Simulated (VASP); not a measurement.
# What goes wrong when the modes of IrO2 are computed with a bad input, part 2 of 2

Some phonon runs on IrO2 get a fault in the input on purpose. Which of them show, and how? The starting structure is a measured crystal structure from the Crystallography Open Database.

VASP 6.6.1.

Results so far: reference Eu (3) 780.7 cm⁻¹.

The database entry behind the starting cell is an old determination (1926), so it need not match the best structure at ambient conditions.

### Step 3. Modes with one-sided displacements

Level of this step: LDA, no spin polarisation; plane waves and PAW (Ir, O) (VASP).

A slip made on purpose: one-sided displacements. Against step 2 the input has NFREE = 1 (also changed: NELM).

The input, INCAR:

```
SYSTEM = IrO2
PREC = Accurate
ENCUT = 520
EDIFF = 1E-08
NELM = 60
ISMEAR = 1
SIGMA = 0.15
LREAL = .FALSE.
ALGO = Normal
GGA = CA
NBANDS = 27
LASPH = .TRUE.
LORBIT = 11
LWAVE = .FALSE.
LCHARG = .FALSE.
KPAR = 8
IBRION = 6
NFREE = 1
POTIM = 0.015
NSW = 1
ISIF = 2
```

The input, POSCAR:

```
IrO2
1.0
    4.4508116342      0.0000000000      0.0000000000
    0.0000000000      4.4508116342      0.0000000000
    0.0000000000      0.0000000000      3.1486963037
Ir O
2 4
Direct
    0.5000000000      0.5000000000      0.5000000000
    0.0000000000      0.0000000000      0.0000000000
    0.8090400112      0.1909599888      0.5000000000
    0.6909599888      0.6909599888      0.0000000000
    0.1909599888      0.8090400112      0.5000000000
    0.3090400112      0.3090400112      0.0000000000
```

The input, KPOINTS:

```
Automatic mesh
0
Gamma
8 8 12
0 0 0
```

PAW data sets: Ir and O (LDA family, release 64).

Command:

```bash
mpirun -np 8 vasp_std
```

Output:

```text
[banner, memory and clock lines left out]
running    8 mpi-ranks, on    1 nodes
[...]
[... a notice as in an earlier step ...]

 LDA part: xc-table for (Slater(with rela. corr.)+CA(PZ))
 , standard interpolation
 POSCAR, INCAR and KPOINTS ok, starting setup
[...]
entering main loop
       N       E                     dE             d eps       ncg     rms          rms(c)
[... 15 cycles as in an earlier step ...]
   1 F= -.48813540E+02 E0= -.48814387E+02  d E =0.254071E-02
[... from here on, the cycles between the ionic steps are left out ...]
   2 F= -.48808966E+02 E0= -.48809809E+02  d E =0.253086E-02
   3 F= -.48808537E+02 E0= -.48809372E+02  d E =0.250655E-02
   4 F= -.48811273E+02 E0= -.48812101E+02  d E =0.248527E-02
   5 F= -.48810777E+02 E0= -.48811612E+02  d E =0.250585E-02
 Finite differences progress:
  Degree of freedom:   4/  4
  Displacement:        1/  1
  Total:               4/  4
```

Run time: 4.6 min. Hardware: 8 MPI ranks of AMD EPYC 7R43, shared host; peak memory 4.6 GiB.

From OUTCAR (step 3):

```text
  Total        0.0007100      0.0007100      0.0106367     -0.0039137     -0.1846359      0.1846386
  in kB        0.0182376      0.0182376      0.2732172     -0.1005296     -4.7426120      4.7426797
  external PRESSURE =       0.1032308 kB  Pullay stress =       0.0000000 kB

 POSITION                                       TOTAL-FORCE (eV/Angst)
 -----------------------------------------------------------------------------------
      2.22541      2.22541      1.57435         0.000210     -0.000210      0.099825
      0.00000      0.00000      0.00000         0.004501     -0.004501      0.292540
      3.60088      0.84993      1.58935        -0.004708      0.004708     -0.368449
      3.07533      3.07533      0.00000        -0.000276     -0.000129      0.017110
      0.84993      3.60088      1.57435         0.000144     -0.000144     -0.058135
      1.37548      1.37548      0.00000         0.000129      0.000276      0.017110
 -----------------------------------------------------------------------------------
    total drift:                               -0.000064      0.000022      0.000039

  FREE ENERGIE OF THE ION-ELECTRON SYSTEM (eV)
  ---------------------------------------------------
  free  energy   TOTEN  =       -48.8107772130 eV

  energy  without entropy=      -48.8132830581  energy(sigma->0) =      -48.81161249

[... 2 parts as in an earlier step ...]

[... 1 further part left out ...]
[key lines of the parts left out:]
E-fermi :   6.3892
```

The last energy, forces and stress in OUTCAR belong to the last displaced cell, not to that of POSCAR.

With one-sided displacements the modes are at the top Eu (3) 778.7, A1g 774.2 cm⁻¹, at the bottom B1u (1) 188.4, B1g 175.8 cm⁻¹, with 7 more of the listed ones between; the largest shift is -2.3 cm⁻¹, in A1g, from the reference.

### Step 4. Modes with a cutoff far too low

A slip made on purpose: a cutoff far too low. Against step 2 the input has ENCUT = 220 (also changed: NELM).

INCAR, as its differences from that of step 3:

```diff
@@ -2,3 +2,3 @@
 PREC = Accurate
-ENCUT = 520
+ENCUT = 220
 EDIFF = 1E-08
@@ -17,3 +17,3 @@
 IBRION = 6
-NFREE = 1
+NFREE = 2
 POTIM = 0.015
```

POSCAR is that of step 3.

KPOINTS is that of step 3.

Command:

```bash
mpirun -np 8 vasp_std
```

Output:

```text
[... set-up lines as in an earlier step ...]
 entering main loop
       N       E                     dE             d eps       ncg     rms          rms(c)
DAV:   1     0.211149524652E+03    0.21115E+03   -0.13388E+04  5979   0.774E+02
DAV:   2    -0.367692069137E+02   -0.24792E+03   -0.23837E+03  6175   0.310E+02
DAV:   3    -0.540643168746E+02   -0.17295E+02   -0.16913E+02  6580   0.833E+01
DAV:   4    -0.544899843689E+02   -0.42567E+00   -0.42461E+00  6978   0.135E+01
[...]
DAV:  13    -0.498426980956E+02   -0.15351E-06   -0.34388E-06  6159   0.149E-02    0.879E-03
DAV:  14    -0.498426979385E+02    0.15708E-06   -0.58581E-07  8686   0.939E-03    0.944E-04
DAV:  15    -0.498426979336E+02    0.49454E-08   -0.38102E-08  5586   0.190E-03
   1 F= -.49842698E+02 E0= -.49843430E+02  d E =0.219680E-02
[... from here on, the cycles between the ionic steps are left out ...]
   2 F= -.49838011E+02 E0= -.49838739E+02  d E =0.218383E-02
   3 F= -.49838011E+02 E0= -.49838739E+02  d E =0.218383E-02
   4 F= -.49837372E+02 E0= -.49838092E+02  d E =0.215890E-02
   5 F= -.49837372E+02 E0= -.49838092E+02  d E =0.215891E-02
   6 F= -.49841349E+02 E0= -.49842048E+02  d E =0.209690E-02
   7 F= -.49839281E+02 E0= -.49840041E+02  d E =0.228242E-02
   8 F= -.49839645E+02 E0= -.49840365E+02  d E =0.216072E-02
   9 F= -.49839645E+02 E0= -.49840365E+02  d E =0.216073E-02
 Finite differences progress:
  Degree of freedom:   4/  4
  Displacement:        2/  2
  Total:               8/  8
```

Run time: 2.1 min. Hardware: 8 MPI ranks; peak memory 2.4 GiB.

Parts of OUTCAR (step 4):

```text
  Total      -60.8524776    -60.8524776    -57.6041012     -0.0029667      0.2069456     -0.2069485
  in kB    -1563.0743766  -1563.0743766  -1479.6356408     -0.0762025      5.3156638     -5.3157382
  external PRESSURE =   -1535.2614647 kB  Pullay stress =       0.0000000 kB

 POSITION                                       TOTAL-FORCE (eV/Angst)
 -----------------------------------------------------------------------------------
      2.22541      2.22541      1.57435         0.000323     -0.000323     -0.102984
      0.00000      0.00000      0.00000         0.003572     -0.003572     -0.313687
      3.60088      0.84993      1.55935         0.063852     -0.063852      0.406911
      3.07533      3.07533      0.00000        -0.068421     -0.068207     -0.027851
      0.84993      3.60088      1.57435        -0.067533      0.067533      0.065461
      1.37548      1.37548      0.00000         0.068207      0.068421     -0.027851
 -----------------------------------------------------------------------------------
    total drift:                                0.000019     -0.000019      0.000952

  FREE ENERGIE OF THE ION-ELECTRON SYSTEM (eV)
  ---------------------------------------------------
  free  energy   TOTEN  =       -49.8396447266 eV

  energy  without entropy=      -49.8418054552  energy(sigma->0) =      -49.84036497

[... 1 part as in an earlier step ...]

[... 2 further parts left out ...]
[key lines of the parts left out:]
E-fermi :   6.5165
```

With a cutoff far too low the modes are at the top Eu (3) 814.9, B2g 789.4 cm⁻¹, at the bottom B1u (1) 196.2, B1g 67.0 cm⁻¹, with 7 more of the listed ones between; the largest shift is -108.0 cm⁻¹, in B1g, from the reference.

### Step 5. Modes with low precision and real-space projectors

A slip made on purpose: low precision and real-space projectors. Against step 2 the input has PREC = Low and LREAL = Auto (also changed: NELM).

INCAR, as its differences from that of step 4:

```diff
@@ -1,4 +1,4 @@
 SYSTEM = IrO2
-PREC = Accurate
-ENCUT = 220
+PREC = Low
+ENCUT = 520
 EDIFF = 1E-08
@@ -7,3 +7,3 @@
 SIGMA = 0.15
-LREAL = .FALSE.
+LREAL = Auto
 ALGO = Normal
```

POSCAR is that of step 4.

KPOINTS is that of step 4.

Command:

```bash
mpirun -np 8 vasp_std
```

Output:

```text
[banner, memory and clock lines left out]
running    8 mpi-ranks, on    1 nodes
[...]
[... a notice as in an earlier step ...]

|                                                                             |
|               ----> ADVICE to this user running VASP <----                  |
|                                                                             |
|     You have a (more or less) 'small supercell' and for smaller cells       |
|     it is recommended to use the reciprocal-space projection scheme!        |
|     The real-space optimization is not efficient for small cells and it     |
|     is also less accurate ...                                               |
|     Therefore, set LREAL=.FALSE. in the INCAR file.                         |
|                                                                             |

 LDA part: xc-table for (Slater(with rela. corr.)+CA(PZ))
 , standard interpolation
 POSCAR, INCAR and KPOINTS ok, starting setup
[...]
entering main loop
[...]
DAV:   1     0.468516947862E+03    0.46852E+03   -0.21264E+04  5670   0.156E+03
DAV:   2    -0.266829881461E+01   -0.47119E+03   -0.45506E+03  5762   0.452E+02
DAV:   3    -0.546714029863E+02   -0.52003E+02   -0.50049E+02  7671   0.154E+02
DAV:   4    -0.566847443982E+02   -0.20133E+01   -0.19945E+01  6747   0.296E+01
[...]
DAV:  13    -0.489629309128E+02    0.33557E-06   -0.56819E-06  8685   0.238E-02    0.523E-03
DAV:  14    -0.489629308066E+02    0.10612E-06   -0.49771E-07  8661   0.808E-03    0.794E-04
DAV:  15    -0.489629308017E+02    0.48894E-08   -0.26093E-08  4347   0.125E-03
   1 F= -.48962931E+02 E0= -.48963774E+02  d E =0.253106E-02
[... from here on, the cycles between the ionic steps are left out ...]
   2 F= -.48957492E+02 E0= -.48958332E+02  d E =0.252159E-02
   3 F= -.48957492E+02 E0= -.48958332E+02  d E =0.252157E-02
   4 F= -.48956333E+02 E0= -.48957166E+02  d E =0.249707E-02
   5 F= -.48956333E+02 E0= -.48957166E+02  d E =0.249708E-02
   6 F= -.48957364E+02 E0= -.48958190E+02  d E =0.247542E-02
   7 F= -.48960097E+02 E0= -.48960953E+02  d E =0.256825E-02
   8 F= -.48958980E+02 E0= -.48959812E+02  d E =0.249635E-02
   9 F= -.48958980E+02 E0= -.48959812E+02  d E =0.249637E-02
 Finite differences progress:
  Degree of freedom:   4/  4
  Displacement:        2/  2
  Total:               8/  8
```

The job ended after 5.4 min (8 MPI ranks; peak memory 3.7 GiB).

From OUTCAR (step 5):

```text
  Total        0.0801956      0.0801956     -0.5111680     -0.0921962      0.1716245     -0.1716272
  in kB        2.0599265      2.0599265    -13.1300089     -2.3681779      4.4083971     -4.4084649
  external PRESSURE =      -3.0033853 kB  Pullay stress =       0.0000000 kB

 POSITION                                       TOTAL-FORCE (eV/Angst)
 -----------------------------------------------------------------------------------
      2.22541      2.22541      1.57435         0.015580     -0.015580     -0.128105
      0.00000      0.00000      0.00000         0.020236     -0.020236     -0.323595
      3.60088      0.84993      1.55935        -0.108203      0.108203      0.515006
      3.07533      3.07533      0.00000         0.041175      0.010390     -0.046240
      0.84993      3.60088      1.57435         0.041601     -0.041601      0.029173
      1.37548      1.37548      0.00000        -0.010390     -0.041175     -0.046240
 -----------------------------------------------------------------------------------
    total drift:                               -0.092818      0.092818      0.174490

  FREE ENERGIE OF THE ION-ELECTRON SYSTEM (eV)
  ---------------------------------------------------
  free  energy   TOTEN  =       -48.9589802523 eV

  energy  without entropy=      -48.9614766182  energy(sigma->0) =      -48.95981237

[... 2 parts as in an earlier step ...]

[... 1 further part left out ...]
[key lines of the parts left out:]
E-fermi :   6.3853
```

Three frequencies should lie near zero, those of the translations, and here fewer than three do (the smallest in size are -1.3, -31.5 and -31.5 cm⁻¹), so no mode of this run is used. As printed, the frequencies run from -31.5 to 895.4 cm⁻¹, imaginary ones as negative numbers.

### Step 6. Modes with a loose electronic threshold

A slip made on purpose: a loose electronic threshold. Against step 2 the input has EDIFF = 1E-04 (also changed: NELM).

INCAR, as its differences from that of step 5:

```diff
@@ -1,5 +1,5 @@
 SYSTEM = IrO2
-PREC = Low
+PREC = Accurate
 ENCUT = 520
-EDIFF = 1E-08
+EDIFF = 1E-04
 NELM = 60
@@ -7,3 +7,3 @@
 SIGMA = 0.15
-LREAL = Auto
+LREAL = .FALSE.
 ALGO = Normal
```

POSCAR is that of step 5.

KPOINTS is that of step 5.

Command:

```bash
mpirun -np 8 vasp_std
```

Output:

```text
[... set-up lines as in an earlier step ...]
 entering main loop
       N       E                     dE             d eps       ncg     rms          rms(c)
[... 10 cycles as in an earlier step ...]
DAV:  11    -0.488135479178E+02    0.10860E-03   -0.75770E-04  7135   0.234E-01    0.740E-02
DAV:  12    -0.488135401313E+02    0.77865E-05   -0.44770E-05  3153   0.574E-02
   1 F= -.48813540E+02 E0= -.48814387E+02  d E =0.253934E-02
[... from here on, the cycles between the ionic steps are left out ...]
   2 F= -.48808976E+02 E0= -.48809819E+02  d E =0.253020E-02
   3 F= -.48808963E+02 E0= -.48809807E+02  d E =0.253072E-02
   4 F= -.48808543E+02 E0= -.48809379E+02  d E =0.250710E-02
   5 F= -.48808538E+02 E0= -.48809373E+02  d E =0.250645E-02
   6 F= -.48811274E+02 E0= -.48812102E+02  d E =0.248573E-02
   7 F= -.48811253E+02 E0= -.48812113E+02  d E =0.257744E-02
   8 F= -.48810782E+02 E0= -.48811618E+02  d E =0.250662E-02
   9 F= -.48810790E+02 E0= -.48811625E+02  d E =0.250709E-02
 Finite differences progress:
  Degree of freedom:   4/  4
  Displacement:        2/  2
  Total:               8/  8
```

Wall time 3.9 min (8 MPI ranks); peak memory 4.7 GiB; 25 min of CPU time.

Parts of OUTCAR (step 6):

```text
  Total       -0.0140325     -0.0140325      0.0017421      0.0040634      0.1842378     -0.1842405
  in kB       -0.3604430     -0.3604430      0.0447475      0.1043731      4.7323843     -4.7324539
  external PRESSURE =      -0.2253795 kB  Pullay stress =       0.0000000 kB

 POSITION                                       TOTAL-FORCE (eV/Angst)
 -----------------------------------------------------------------------------------
      2.22541      2.22541      1.57435        -0.001818      0.001818     -0.102482
      0.00000      0.00000      0.00000         0.006119     -0.006119     -0.293560
      3.60088      0.84993      1.55935        -0.000451      0.000451      0.382831
      3.07533      3.07533      0.00000         0.003232      0.004003     -0.020353
      0.84993      3.60088      1.57435        -0.003079      0.003079      0.053916
      1.37548      1.37548      0.00000        -0.004003     -0.003232     -0.020353
 -----------------------------------------------------------------------------------
    total drift:                                0.000740     -0.003445      0.021166

  FREE ENERGIE OF THE ION-ELECTRON SYSTEM (eV)
  ---------------------------------------------------
  free  energy   TOTEN  =       -48.8107895146 eV

  energy  without entropy=      -48.8132966045  energy(sigma->0) =      -48.81162521

[... 2 parts as in an earlier step ...]

[... 1 further part left out ...]
[key lines of the parts left out:]
E-fermi :   6.3896
```

With a loose electronic threshold the modes are at the top Eu (3) 780.8, A1g 777.7 cm⁻¹, at the bottom B1u (1) 189.8, B1g 176.5 cm⁻¹, with 7 more of the listed ones between; the largest shift is -5.6 cm⁻¹, in B2g, from the reference.

### Step 7. The runs compared

| run | ended | Eu (3) | A1g | B2g | B1u (2) | A2g | Eu (1) | B1u (1) | B1g | core minutes |
| --- | --- | --- | --- | --- | --- | --- | --- | --- | --- | --- |
| reference | converged | 780.7 | 776.5 | 768.3 | 733.8 | 372.4 | 243.5 | 188.5 | 175.0 | 60.8 |
| one-sided displacements | converged | 778.7 | 774.2 | 766.9 | 733.8 | 371.8 | 243.5 | 188.4 | 175.8 | 36.9 |
| a cutoff far too low | converged | 814.9 | 766.1 | 789.4 | 784.4 | 401.1 | 249.1 | 196.2 | 67.0 | 16.8 |
| low precision and real-space projectors | finished, not usable | - | - | - | - | - | - | - | - | 43.5 |
| a loose electronic threshold | converged | 780.8 | 777.7 | 762.7 | 730.9 | 374.5 | 244.6 | 189.8 | 176.5 | 30.9 |

Modes are in cm⁻¹, degenerate ones as one, matched between runs by symmetry and order. A number in brackets counts the listed modes of one symmetry from the lowest. The symmetry labels come from an automatic analysis and can be wrong where levels nearly coincide. Between the highest four and the lowest four, 3 more are left out. Core minutes are wall time times ranks of the run shown, on a shared host.

### Step 8. Summary of results

| Quantity | Value |
| --- | --- |
| Eu (3), reference | 780.7 cm⁻¹ |
| B1g, reference | 175.0 cm⁻¹ |
| Eu (3), one-sided displacements | 778.7 cm⁻¹ |
| B1g, one-sided displacements | 175.8 cm⁻¹ |
| Eu (3), a cutoff far too low | 814.9 cm⁻¹ |
| B1g, a cutoff far too low | 67.0 cm⁻¹ |
| Eu (3), a loose electronic threshold | 780.8 cm⁻¹ |
| B1g, a loose electronic threshold | 176.5 cm⁻¹ |
| run with low precision and real-space projectors | finished, not usable |

What this shows: Finished, but so rough that the translations don't all come out near zero: low precision and real-space projectors. Finished, but with signs in the output that stand out against the reference: one-sided displacements, with modes off by up to -2.3 cm⁻¹, in A1g (signs: a translation at -2 cm⁻¹ instead of zero); a cutoff far too low, with modes off by up to -108 cm⁻¹, in B1g (signs: a pressure of -153.5 GPa on the undisplaced cell and forces of up to 0.10 eV/Å on the undisplaced atoms). Finished, and of the signs looked for here (warnings, stress, forces, entropy, moments, translations away from zero, imaginary modes) none stands out against the reference by the marks set here, though the list of modes is off: a loose electronic threshold, with modes off by up to -5.6 cm⁻¹, in B2g. Further runs on this material are not shown.

[Lines on the potential files, build, host, timing and source positions are cut from VASP's logs without a mark.]

[Logs are printed without paths, hosts, clocks, repeated set-up lines and the standing remarks that a program may print on its own settings, such as how far it seeks lower states.]

[Hosts, paths, dates, database ids (printed as entryN), source tags and the programs' standing remarks are cut or masked in the printed files.]
